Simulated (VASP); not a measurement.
# LaPb3 (Pm-3m) in VASP: notebook

LaPb3 is run at these levels: r2SCAN; tasks: single point.

Program: VASP 6.6.1. These are calculated values, not measurements. Logs are shortened: lines on timing, memory, paths and dates and some standing lists are left out, and cuts for length are marked.

## 1. The cell of the first run

The structure is cubic, space group Pm-3m (No. 221). The conventional cell has a = 4.983 Å, b = 4.983 Å, c = 4.983 Å, α = 90.00°, β = 90.00°, γ = 90.00°. La (site symmetry m-3m) has 12 Pb at 3.52 Å within 4.6 Å. Within 4.6 Å of Pb (site symmetry 4/mmm) lie 4 La at 3.52 Å and 8 Pb at 3.52 Å.

## 2. Single point, r2SCAN

POSCAR reads:

```
LaPb3
1.0
    4.9825558300      0.0000000000      0.0000000000
    0.0000000000      4.9825558300      0.0000000000
    0.0000000000      0.0000000000      4.9825558300
La Pb
1 3
Direct
    0.0000000000      0.0000000000      0.0000000000
    0.0000000000      0.5000000000      0.5000000000
    0.5000000000      0.0000000000      0.5000000000
    0.5000000000      0.5000000000      0.0000000000
```

INCAR.step1 reads:

```
SYSTEM = LaPb3
PREC = Accurate
ENCUT = 520
ISMEAR = -1
SIGMA = 0.1
LREAL = .False.
LASPH = .True.
NELM = 100
NBANDS = 34
GGA = PE
ALGO = Normal
EDIFF = 1E-4
LWAVE = .True.
LCHARG = .False.
```

INCAR.step2 reads:

```
SYSTEM = LaPb3
PREC = Accurate
ENCUT = 520
EDIFF = 1E-7
ISMEAR = -1
SIGMA = 0.1
LREAL = .False.
LASPH = .True.
NELM = 100
ALGO = Normal
ISIF = 2
LWAVE = .False.
LCHARG = .True.
METAGGA = R2SCAN
LMIXTAU = .True.
LELF = .True.
LVHAR = .True.
NBANDS = 34
ISTART = 1
```

KPOINTS reads:

```
Automatic mesh
0
Gamma
  7 7 7
  0 0 0
```

Potentials or basis: VASP PAW PBE potentials, release 64 (La, Pb_d).

Started as:

```console
$ cat potpaw_PBE.64/La/POTCAR potpaw_PBE.64/Pb_d/POTCAR > POTCAR
$ cp INCAR.step1 INCAR
$ mpirun -np 1 vasp_std > vasp.out
$ cp INCAR.step2 INCAR
$ mpirun -np 1 vasp_std > vasp.out
```

OUTCAR:

```text
SYSTEM = LaPb3
   PREC = Accurate
   ENCUT = 520
   EDIFF = 1E-7
   ISMEAR = -1
   LREAL = .False.
   LASPH = .True.
   NELM = 100
   ISIF = 2
   METAGGA = R2SCAN
   ISTART = 1

 ion  position               nearest neighbor table
   1  0.000  0.000  0.000-   2 3.52   3 3.52   4 3.52   2 3.52   3 3.52   2 3.52   4 3.52   2 3.52
                             3 3.52   4 3.52   3 3.52   4 3.52
   2  0.000  0.500  0.500-   1 3.52   3 3.52   4 3.52   1 3.52   4 3.52   1 3.52   3 3.52   1 3.52
                             3 3.52   4 3.52   4 3.52   3 3.52
   3  0.500  0.000  0.500-   1 3.52   2 3.52   4 3.52   1 3.52   4 3.52   2 3.52   4 3.52   4 3.52
                             1 3.52   2 3.52   1 3.52   2 3.52
   4  0.500  0.500  0.000-   1 3.52   2 3.52   3 3.52   2 3.52   3 3.52   1 3.52   3 3.52   3 3.52
                             1 3.52   2 3.52   2 3.52   1 3.52

  LATTYP: Found a simple cubic cell.
 ALAT       =     4.9825558300

  Lattice vectors:

 A1 = (   4.9825558300,   0.0000000000,   0.0000000000)
 A2 = (   0.0000000000,   4.9825558300,   0.0000000000)
 A3 = (   0.0000000000,   0.0000000000,   4.9825558300)

Analysis of symmetry for initial positions (statically):
=====================================================================
 Subroutine PRICEL returns:
 Original cell was already a primitive cell.

 Routine SETGRP: Setting up the symmetry group for a
 simple cubic supercell.

 Subroutine GETGRP returns: Found 48 space group operations
 (whereof 48 operations were pure point group operations)
 out of a pool of 48 trial point group operations.

The static configuration has the point symmetry O_h .

Analysis of symmetry for dynamics (positions and initial velocities):
=====================================================================
 Subroutine PRICEL returns:
 Original cell was already a primitive cell.

 Routine SETGRP: Setting up the symmetry group for a
 simple cubic supercell.

 Subroutine GETGRP returns: Found 48 space group operations
 (whereof 48 operations were pure point group operations)
 out of a pool of 48 trial point group operations.

The dynamic configuration has the point symmetry O_h .

 Subroutine INISYM returns: Found 48 space group operations
 (whereof 48 operations are pure point group operations),
 and found     1 'primitive' translations

----------------------------------------------------------------------------------------

                                     Primitive cell

  volume of cell :     123.6962
[... 88 lines left out ...]
   EDIFF  = 0.1E-06   stopping-criterion for ELM
   LREAL  =      F    real-space projection
   EDIFFG = 0.1E-05   stopping-criterion for IOM
   NSW    =      0    number of steps for IOM
   IBRION =     -1    ionic relax: 0-MD 1-quasi-New 2-CG
   NFREE  =      0    steps in history (QN), initial steepest desc. (CG)
   ISIF   =      2    stress and relaxation
   ISYM   =      2    0-nonsym 1-usesym 2-fastsym
   POTIM  = 0.5000    time-step for ionic-motion
   TEBEG  =    0.0;   TEEND  =   0.0 temperature during run
   PSTRESS=    0.0 pullay stress
   NELECT =      53.0000    total number of electrons
   NUPDOWN=      -1.0000    fix difference up-down
   EMIN   =  10.00;   EMAX   =-10.00  energy-range for DOS
   EFERMI =   0.00;   METHOD = LEGACY
   ISMEAR =    -1;   SIGMA  =   0.10  broadening in eV -4-tet -1-fermi 0-gaus
   EFERMI_NEDOS =   21; number of points for ismear=-14 and -15
   IALGO  =     38    algorithm
   IMIX   =      4    mixing-type and parameters
     AMIX     =   0.40;   BMIX     =  1.00
     AMIX_MAG =   1.60;   BMIX_MAG =  1.00
  volume/ion in A,a.u.               =      30.92       208.69
  Fermi-wavevector in a.u.,A,eV,Ry     =   1.234188  2.332277 20.724663  1.523220
  Thomas-Fermi vector in A             =   2.368888
   LORBIT       =      0    0 simple, 1 ext, 2 COOP (PROOUT), +10 PAW based schemes
   METAGGA = R2SCAN    functional components
   LHFCALC =     F    Hartree Fock is set to
   AEXX    =    0.0000 exact exchange contribution
   IVDW    =     0    specifies the selected vdW correction
   LEPSILON=     F    determine dielectric tensor
   LRPA    =     F    only Hartree local field effects (RPA)
 non-spin polarized calculation
  energy-cutoff  :      520.00
  volume of cell :      123.70
 maximum number of plane-waves:      3349
 NGX is ok and might be reduce to    40
   NGX = 19   NGY = 19   NGZ = 19

 number of electron      53.0000004 magnetization

 Free energy of the ion-electron system (eV)
  ---------------------------------------------------
  ext. energy  EPLUGINS =         0.00000000
  ---------------------------------------------------
  free energy    TOTEN  =      -200.83975125 eV

  energy without entropy =     -200.77711495  energy(sigma->0) =     -200.80843310

 E-fermi :   7.8226     XC(G=0): -10.9010

 val. band max:        7.8140496903   @ k =   0.1429   0.0000   0.0000
 cond. band min:       7.8273447608   @ k =   0.2857   0.2857   0.1429
 fundamental gap:      0.0132950705
 Fermi energy:         7.8225954365

 k-point     1 :       0.0000    0.0000    0.0000
  band No.  band energies     occupation
      1     -26.6205      2.00000
      2      -9.9178      2.00000
      3      -9.9178      2.00000
      4      -9.9178      2.00000
      5      -9.8165      2.00000
      6      -9.8165      2.00000
[... 729 lines left out ...]
     33       9.8256      0.00000
     34      10.5953      0.00000

------------------------ aborting loop because EDIFF is reached ----------------------------------------

  FORCE on cell =-STRESS in cart. coord.  units (eV):
  Direction    XX          YY          ZZ          XY          YZ          ZX
  --------------------------------------------------------------------------------------
  -------------------------------------------------------------------------------------
  Total       -0.8195342     -0.8195342     -0.8195342      0.0000000      0.0000000     -0.0000000
  in kB      -10.6150274    -10.6150274    -10.6150274      0.0000000      0.0000000     -0.0000000
  external PRESSURE =     -10.6150274 kB  Pullay stress =       0.0000000 kB

 VOLUME and BASIS-vectors are now :
 -----------------------------------------------------------------------------
  energy-cutoff  :      520.00
  volume of cell :      123.70
      direct lattice vectors                 reciprocal lattice vectors
     4.982555830  0.000000000  0.000000000     0.200700210  0.000000000  0.000000000
     0.000000000  4.982555830  0.000000000     0.000000000  0.200700210  0.000000000
     0.000000000  0.000000000  4.982555830     0.000000000  0.000000000  0.200700210

 POSITION                                       TOTAL-FORCE (eV/Angst)
 -----------------------------------------------------------------------------------
      0.00000      0.00000      0.00000         0.000000      0.000000      0.000000
      0.00000      2.49128      2.49128         0.000000      0.000000      0.000000
      2.49128      0.00000      2.49128         0.000000      0.000000      0.000000
      2.49128      2.49128      0.00000         0.000000      0.000000      0.000000
 -----------------------------------------------------------------------------------
    total drift:                               -0.000000     -0.000000     -0.000000

  FREE ENERGIE OF THE ION-ELECTRON SYSTEM (eV)
  ---------------------------------------------------
  free  energy   TOTEN  =      -200.8397512540 eV

  energy  without entropy=     -200.7771149531  energy(sigma->0) =     -200.80843310
```

OUTCAR.step1:

```text
SYSTEM = LaPb3
   PREC = Accurate
   ENCUT = 520
   ISMEAR = -1
   LREAL = .False.
   LASPH = .True.
[... 965 lines left out ...]
      0.00000      2.49128      2.49128         0.000000      0.000000      0.000000
      2.49128      0.00000      2.49128         0.000000      0.000000      0.000000
      2.49128      2.49128      0.00000         0.000000      0.000000      0.000000
 -----------------------------------------------------------------------------------
    total drift:                               -0.000000     -0.000000     -0.000000

  FREE ENERGIE OF THE ION-ELECTRON SYSTEM (eV)
  ---------------------------------------------------
  free  energy   TOTEN  =       -17.4162747338 eV

  energy  without entropy=      -17.3482977179  energy(sigma->0) =      -17.38228623
```

OSZICAR.step1:

```text
N       E                     dE             d eps       ncg     rms          rms(c)
DAV:   1     0.639163929970E+03    0.63916E+03   -0.22919E+04  1360   0.217E+03
DAV:   2     0.891955553998E+02   -0.54997E+03   -0.52992E+03  1360   0.445E+02
DAV:   3    -0.966173256725E+01   -0.98857E+02   -0.96678E+02  1620   0.231E+02
DAV:   4    -0.172106887881E+02   -0.75490E+01   -0.73072E+01  2042   0.681E+01
DAV:   5    -0.176721502422E+02   -0.46146E+00   -0.45838E+00  2584   0.132E+01    0.289E+00
DAV:   6    -0.174328551418E+02    0.23930E+00   -0.18325E+00  2108   0.117E+01    0.179E+00
DAV:   7    -0.174167318417E+02    0.16123E-01   -0.14597E-01  2278   0.318E+00    0.111E+00
DAV:   8    -0.174174087047E+02   -0.67686E-03   -0.11080E-01  2150   0.229E+00    0.271E-01
DAV:   9    -0.174162773240E+02    0.11314E-02   -0.22940E-02  2422   0.182E+00    0.167E-01
DAV:  10    -0.174163988684E+02   -0.12154E-03   -0.23399E-03  2072   0.555E-01    0.553E-02
DAV:  11    -0.174162669789E+02    0.13189E-03   -0.56613E-04  1632   0.224E-01    0.171E-02
DAV:  12    -0.174162747338E+02   -0.77549E-05   -0.12420E-04  1408   0.113E-01
   1 F= -.17416275E+02 E0= -.17382286E+02  d E =-.679770E-01
```

It took 6.9 min on 1 thread of Oxide Virtual Turin-like, shared host; peak memory 0.28 GiB.

What came out:

```yaml
Free_energy: -200.8398 eV
Pressure: -1.1 GPa
Band_gap_on_the_k_mesh: zero (an odd number of electrons rules out a gap without spin polarisation)
```

Levels at points of the mesh, in eV from the Fermi level:
```csv
k point,band 24,band 25,band 26,band 27,band 28,band 29
"(0.00, 0.00, 0.00)",-2.48,-2.48,0.85,0.85,0.85,1.67
```

Caveat: the PAW data sets were made with another functional, which shifts forces and pressure a little; spin-orbit coupling is left out, which moves the levels of the heavy elements.

## 3. Single point, r2SCAN

This run uses another cell than the first one, of 31.53 Å³/atom.

POSCAR reads:

```
LaPb3
1.0
    5.0149110000      0.0000000000      0.0000000000
    0.0000000000      5.0149110000      0.0000000000
    0.0000000000      0.0000000000      5.0149110000
La Pb
1 3
Direct
    0.0000000000      0.0000000000      0.0000000000
    0.0000000000      0.5000000000      0.5000000000
    0.5000000000      0.0000000000      0.5000000000
    0.5000000000      0.5000000000      0.0000000000
```

INCAR.step1 reads:

```
PREC = Accurate
ENCUT = 520
ISMEAR = -1
SIGMA = 0.1
LREAL = False
LASPH = True
NELM = 60
NBANDS = 34
GGA = PE
ALGO = Normal
EDIFF = 1E-4
LWAVE = True
LCHARG = False
```

INCAR.step2 reads:

```
PREC = Accurate
ENCUT = 520
EDIFF = 1E-7
ISMEAR = -1
SIGMA = 0.1
LREAL = False
LASPH = True
NELM = 60
ALGO = Normal
ISIF = 2
LWAVE = False
LCHARG = False
METAGGA = R2SCAN
LMIXTAU = True
NBANDS = 34
ISTART = 1
```

KPOINTS reads:

```
regular mesh
0
Gamma
  7 7 7
```

Potentials or basis: VASP PAW PBE potentials, release 64 (La, Pb_d).

Started as:

```console
$ cat potpaw_PBE.64/La/POTCAR potpaw_PBE.64/Pb_d/POTCAR > POTCAR
$ cp INCAR.step1 INCAR
$ mpirun -np 1 vasp_std > vasp.out
$ cp INCAR.step2 INCAR
$ mpirun -np 1 vasp_std > vasp.out
```

OUTCAR:

```text
PREC = Accurate
   ENCUT = 520
   EDIFF = 1E-7
   ISMEAR = -1
   LREAL = False
   LASPH = True
   NELM = 60
   ISIF = 2
   METAGGA = R2SCAN
   ISTART = 1

 ion  position               nearest neighbor table
   1  0.000  0.000  0.000-   2 3.55   3 3.55   4 3.55   2 3.55   3 3.55   2 3.55   4 3.55   2 3.55
                             3 3.55   4 3.55   3 3.55   4 3.55
   2  0.000  0.500  0.500-   1 3.55   3 3.55   4 3.55   1 3.55   4 3.55   1 3.55   3 3.55   1 3.55
                             3 3.55   4 3.55   4 3.55   3 3.55
   3  0.500  0.000  0.500-   1 3.55   2 3.55   4 3.55   1 3.55   4 3.55   2 3.55   4 3.55   4 3.55
                             1 3.55   2 3.55   1 3.55   2 3.55
   4  0.500  0.500  0.000-   1 3.55   2 3.55   3 3.55   2 3.55   3 3.55   1 3.55   3 3.55   3 3.55
                             1 3.55   2 3.55   2 3.55   1 3.55

  LATTYP: Found a simple cubic cell.
 ALAT       =     5.0149110000

  Lattice vectors:

 A1 = (   5.0149110000,   0.0000000000,   0.0000000000)
 A2 = (   0.0000000000,   5.0149110000,   0.0000000000)
 A3 = (   0.0000000000,   0.0000000000,   5.0149110000)

Analysis of symmetry for initial positions (statically):
=====================================================================
[... 174 lines left out ...]
 cond. band min:       7.6089360477   @ k =   0.1429   0.0000   0.0000
 fundamental gap:      0.2159085120
 Fermi energy:         7.6054932380

 k-point     1 :       0.0000    0.0000    0.0000
  band No.  band energies     occupation
      1     -26.8877      2.00000
      2     -10.1721      2.00000
      3     -10.1721      2.00000
      4     -10.1721      2.00000
      5     -10.0032      2.00000
      6     -10.0032      2.00000
[... 729 lines left out ...]
     33       9.5512      0.00000
     34      10.3379      0.00000

------------------------ aborting loop because EDIFF is reached ----------------------------------------

  FORCE on cell =-STRESS in cart. coord.  units (eV):
  Direction    XX          YY          ZZ          XY          YZ          ZX
  --------------------------------------------------------------------------------------
  -------------------------------------------------------------------------------------
  Total       -1.5284027     -1.5284027     -1.5284027     -0.0000000     -0.0000000      0.0000000
  in kB      -19.4159514    -19.4159514    -19.4159514     -0.0000000     -0.0000000      0.0000000
  external PRESSURE =     -19.4159514 kB  Pullay stress =       0.0000000 kB

 VOLUME and BASIS-vectors are now :
 -----------------------------------------------------------------------------
  energy-cutoff  :      520.00
  volume of cell :      126.12
      direct lattice vectors                 reciprocal lattice vectors
     5.014911000  0.000000000  0.000000000     0.199405333  0.000000000  0.000000000
     0.000000000  5.014911000  0.000000000     0.000000000  0.199405333  0.000000000
     0.000000000  0.000000000  5.014911000     0.000000000  0.000000000  0.199405333

 POSITION                                       TOTAL-FORCE (eV/Angst)
 -----------------------------------------------------------------------------------
      0.00000      0.00000      0.00000         0.000000      0.000000      0.000000
      0.00000      2.50746      2.50746         0.000000      0.000000      0.000000
      2.50746      0.00000      2.50746         0.000000      0.000000      0.000000
      2.50746      2.50746      0.00000         0.000000      0.000000      0.000000
 -----------------------------------------------------------------------------------
    total drift:                               -0.000000      0.000000     -0.000000

  FREE ENERGIE OF THE ION-ELECTRON SYSTEM (eV)
  ---------------------------------------------------
  free  energy   TOTEN  =      -200.8178505601 eV

  energy  without entropy=     -200.7539718850  energy(sigma->0) =     -200.78591122
```

OUTCAR.step1:

```text
PREC = Accurate
   ENCUT = 520
   ISMEAR = -1
   LREAL = False
   LASPH = True
   NELM = 60
[... 964 lines left out ...]
      0.00000      2.50746      2.50746         0.000000      0.000000      0.000000
      2.50746      0.00000      2.50746         0.000000      0.000000      0.000000
      2.50746      2.50746      0.00000         0.000000      0.000000      0.000000
 -----------------------------------------------------------------------------------
    total drift:                               -0.000000     -0.000000     -0.000000

  FREE ENERGIE OF THE ION-ELECTRON SYSTEM (eV)
  ---------------------------------------------------
  free  energy   TOTEN  =       -17.4078445067 eV

  energy  without entropy=      -17.3381635118  energy(sigma->0) =      -17.37300401
```

OSZICAR.step1:

```text
N       E                     dE             d eps       ncg     rms          rms(c)
DAV:   1     0.632643356006E+03    0.63264E+03   -0.23179E+04  1384   0.215E+03
DAV:   2     0.895794565235E+02   -0.54306E+03   -0.52449E+03  1364   0.442E+02
DAV:   3    -0.965700601403E+01   -0.99236E+02   -0.97360E+02  1640   0.229E+02
DAV:   4    -0.171657908261E+02   -0.75088E+01   -0.72996E+01  2066   0.670E+01
DAV:   5    -0.176393728575E+02   -0.47358E+00   -0.47249E+00  2540   0.135E+01    0.281E+00
DAV:   6    -0.174221666943E+02    0.21721E+00   -0.16737E+00  2124   0.111E+01    0.173E+00
DAV:   7    -0.174074946259E+02    0.14672E-01   -0.13736E-01  2266   0.313E+00    0.108E+00
DAV:   8    -0.174087605476E+02   -0.12659E-02   -0.10189E-01  2102   0.216E+00    0.263E-01
DAV:   9    -0.174079099161E+02    0.85063E-03   -0.21659E-02  2358   0.174E+00    0.154E-01
DAV:  10    -0.174079223452E+02   -0.12429E-04   -0.23862E-03  2088   0.595E-01    0.433E-02
DAV:  11    -0.174078445067E+02    0.77838E-04   -0.54594E-04  1702   0.204E-01
   1 F= -.17407845E+02 E0= -.17373004E+02  d E =-.696810E-01
```

Run time: 8.6 min. Hardware: 1 thread of Oxide Virtual Turin-like, shared host; peak memory 0.27 GiB.

Results:

```
Free energy            : -200.8179 eV
Pressure               : -1.9 GPa
Band gap on the k mesh : zero (an odd number of electrons rules out a gap without spin polarisation)
```

Levels at points of the mesh, in eV from the Fermi level:
```tsv
k point	band 24	band 25	band 26	band 27	band 28	band 29
(0.00, 0.00, 0.00)	-2.43	-2.43	0.84	0.84	0.84	1.63
```

Caveat: the PAW data sets were made with another functional, which shifts forces and pressure a little; spin-orbit coupling is left out, which moves the levels of the heavy elements.

The gap in the log of VASP goes by the Fermi energy; the results here count the filled bands.